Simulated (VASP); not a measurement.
LaP in VASP 6.6.1, single-point calculation

INCAR

```
NELM = 95
LCHARG = .FALSE.
PREC = Single
LWAVE = .FALSE.
ISIF = 2
EDIFF = 1E-7
ALGO = Normal
LREAL = .FALSE.
NBANDS = 10
NSW = 0
ENCUT = 520
GGA = PE
ISMEAR = -1
SIGMA = 0.02
LASPH = .TRUE.
IBRION = -1
```

KPOINTS

```
KPOINTS created by Atomic Simulation Environment
0
Gamma
8 8 8
0 0 0
```

POSCAR

```
La P
 1.0000000000000000
     0.0000000000000000    2.8661272265000002    3.0374387733999999
     2.8661272265000002    0.0000000000000000    3.0374387733999999
     2.8661272265000002    2.8661272265000002    0.0000000000000000
 La  P
   1   1
Cartesian
  0.0000000000000000  0.0000000000000000  0.0000000000000000
  2.8661272265000002  2.8661272265000002  3.0374387733999999
```

The recommended PBE PAW datasets give the neutral cell 16 valence electrons.

Command

```
mpirun -np 1 vasp_std
```

**Question.** How does this run end, and what does it give?

**Answer.** It converged. Results: gap between bands v and c on the k mesh -0.19 eV (bands overlap: a metal); least direct gap on the k mesh 0.00 eV; pressure 9.8 GPa. Band v is the last that the valence electrons fill when counted band by band, and c is the next.

OSZICAR

```
N       E                     dE             d eps       ncg     rms          rms(c)
DAV:   1     0.140163934431E+03    0.14016E+03   -0.59405E+03  1180   0.209E+03
DAV:   2     0.646541894569E+00   -0.13952E+03   -0.13774E+03  1852   0.280E+02
DAV:   3    -0.126557984120E+02   -0.13302E+02   -0.13031E+02  1698   0.126E+02
DAV:   4    -0.135000363939E+02   -0.84424E+00   -0.83286E+00  2182   0.330E+01
DAV:   5    -0.135361125152E+02   -0.36076E-01   -0.35988E-01  1700   0.577E+00    0.467E+00
DAV:   6    -0.132302249414E+02    0.30589E+00   -0.11448E+00  1846   0.756E+00    0.317E+00
DAV:   7    -0.132283177473E+02    0.19072E-02   -0.10247E-01  1982   0.319E+00    0.158E+00
DAV:   8    -0.132361511333E+02   -0.78334E-02   -0.34159E-02  1584   0.268E+00    0.232E-01
DAV:   9    -0.132363887760E+02   -0.23764E-03   -0.35782E-03  2190   0.104E+00    0.168E-01
DAV:  10    -0.132364012472E+02   -0.12471E-04   -0.94263E-04  1880   0.488E-01    0.319E-02
DAV:  11    -0.132363867424E+02    0.14505E-04   -0.51901E-04  1884   0.285E-01    0.299E-02
DAV:  12    -0.132363735423E+02    0.13200E-04   -0.73840E-05  1870   0.949E-02    0.313E-03
DAV:  13    -0.132363737067E+02   -0.16443E-06   -0.26361E-06  1616   0.147E-02    0.102E-03
DAV:  14    -0.132363735049E+02    0.20182E-06   -0.22219E-07  1118   0.813E-03    0.966E-04
DAV:  15    -0.132363735161E+02   -0.11178E-07   -0.56274E-08   922   0.641E-03
   1 F= -.13236374E+02 E0= -.13236086E+02  d E =-.574121E-03
```

On sound settings PBE gives a gap of -0.19 eV on its mesh and a pressure of 9.7 GPa for the intended cell.

Run time: the VASP run behind this (2 atoms in its input) took 24 s of wall time on one MPI rank of Intel Xeon Platinum 8488C. The host was shared, so the time is rough.
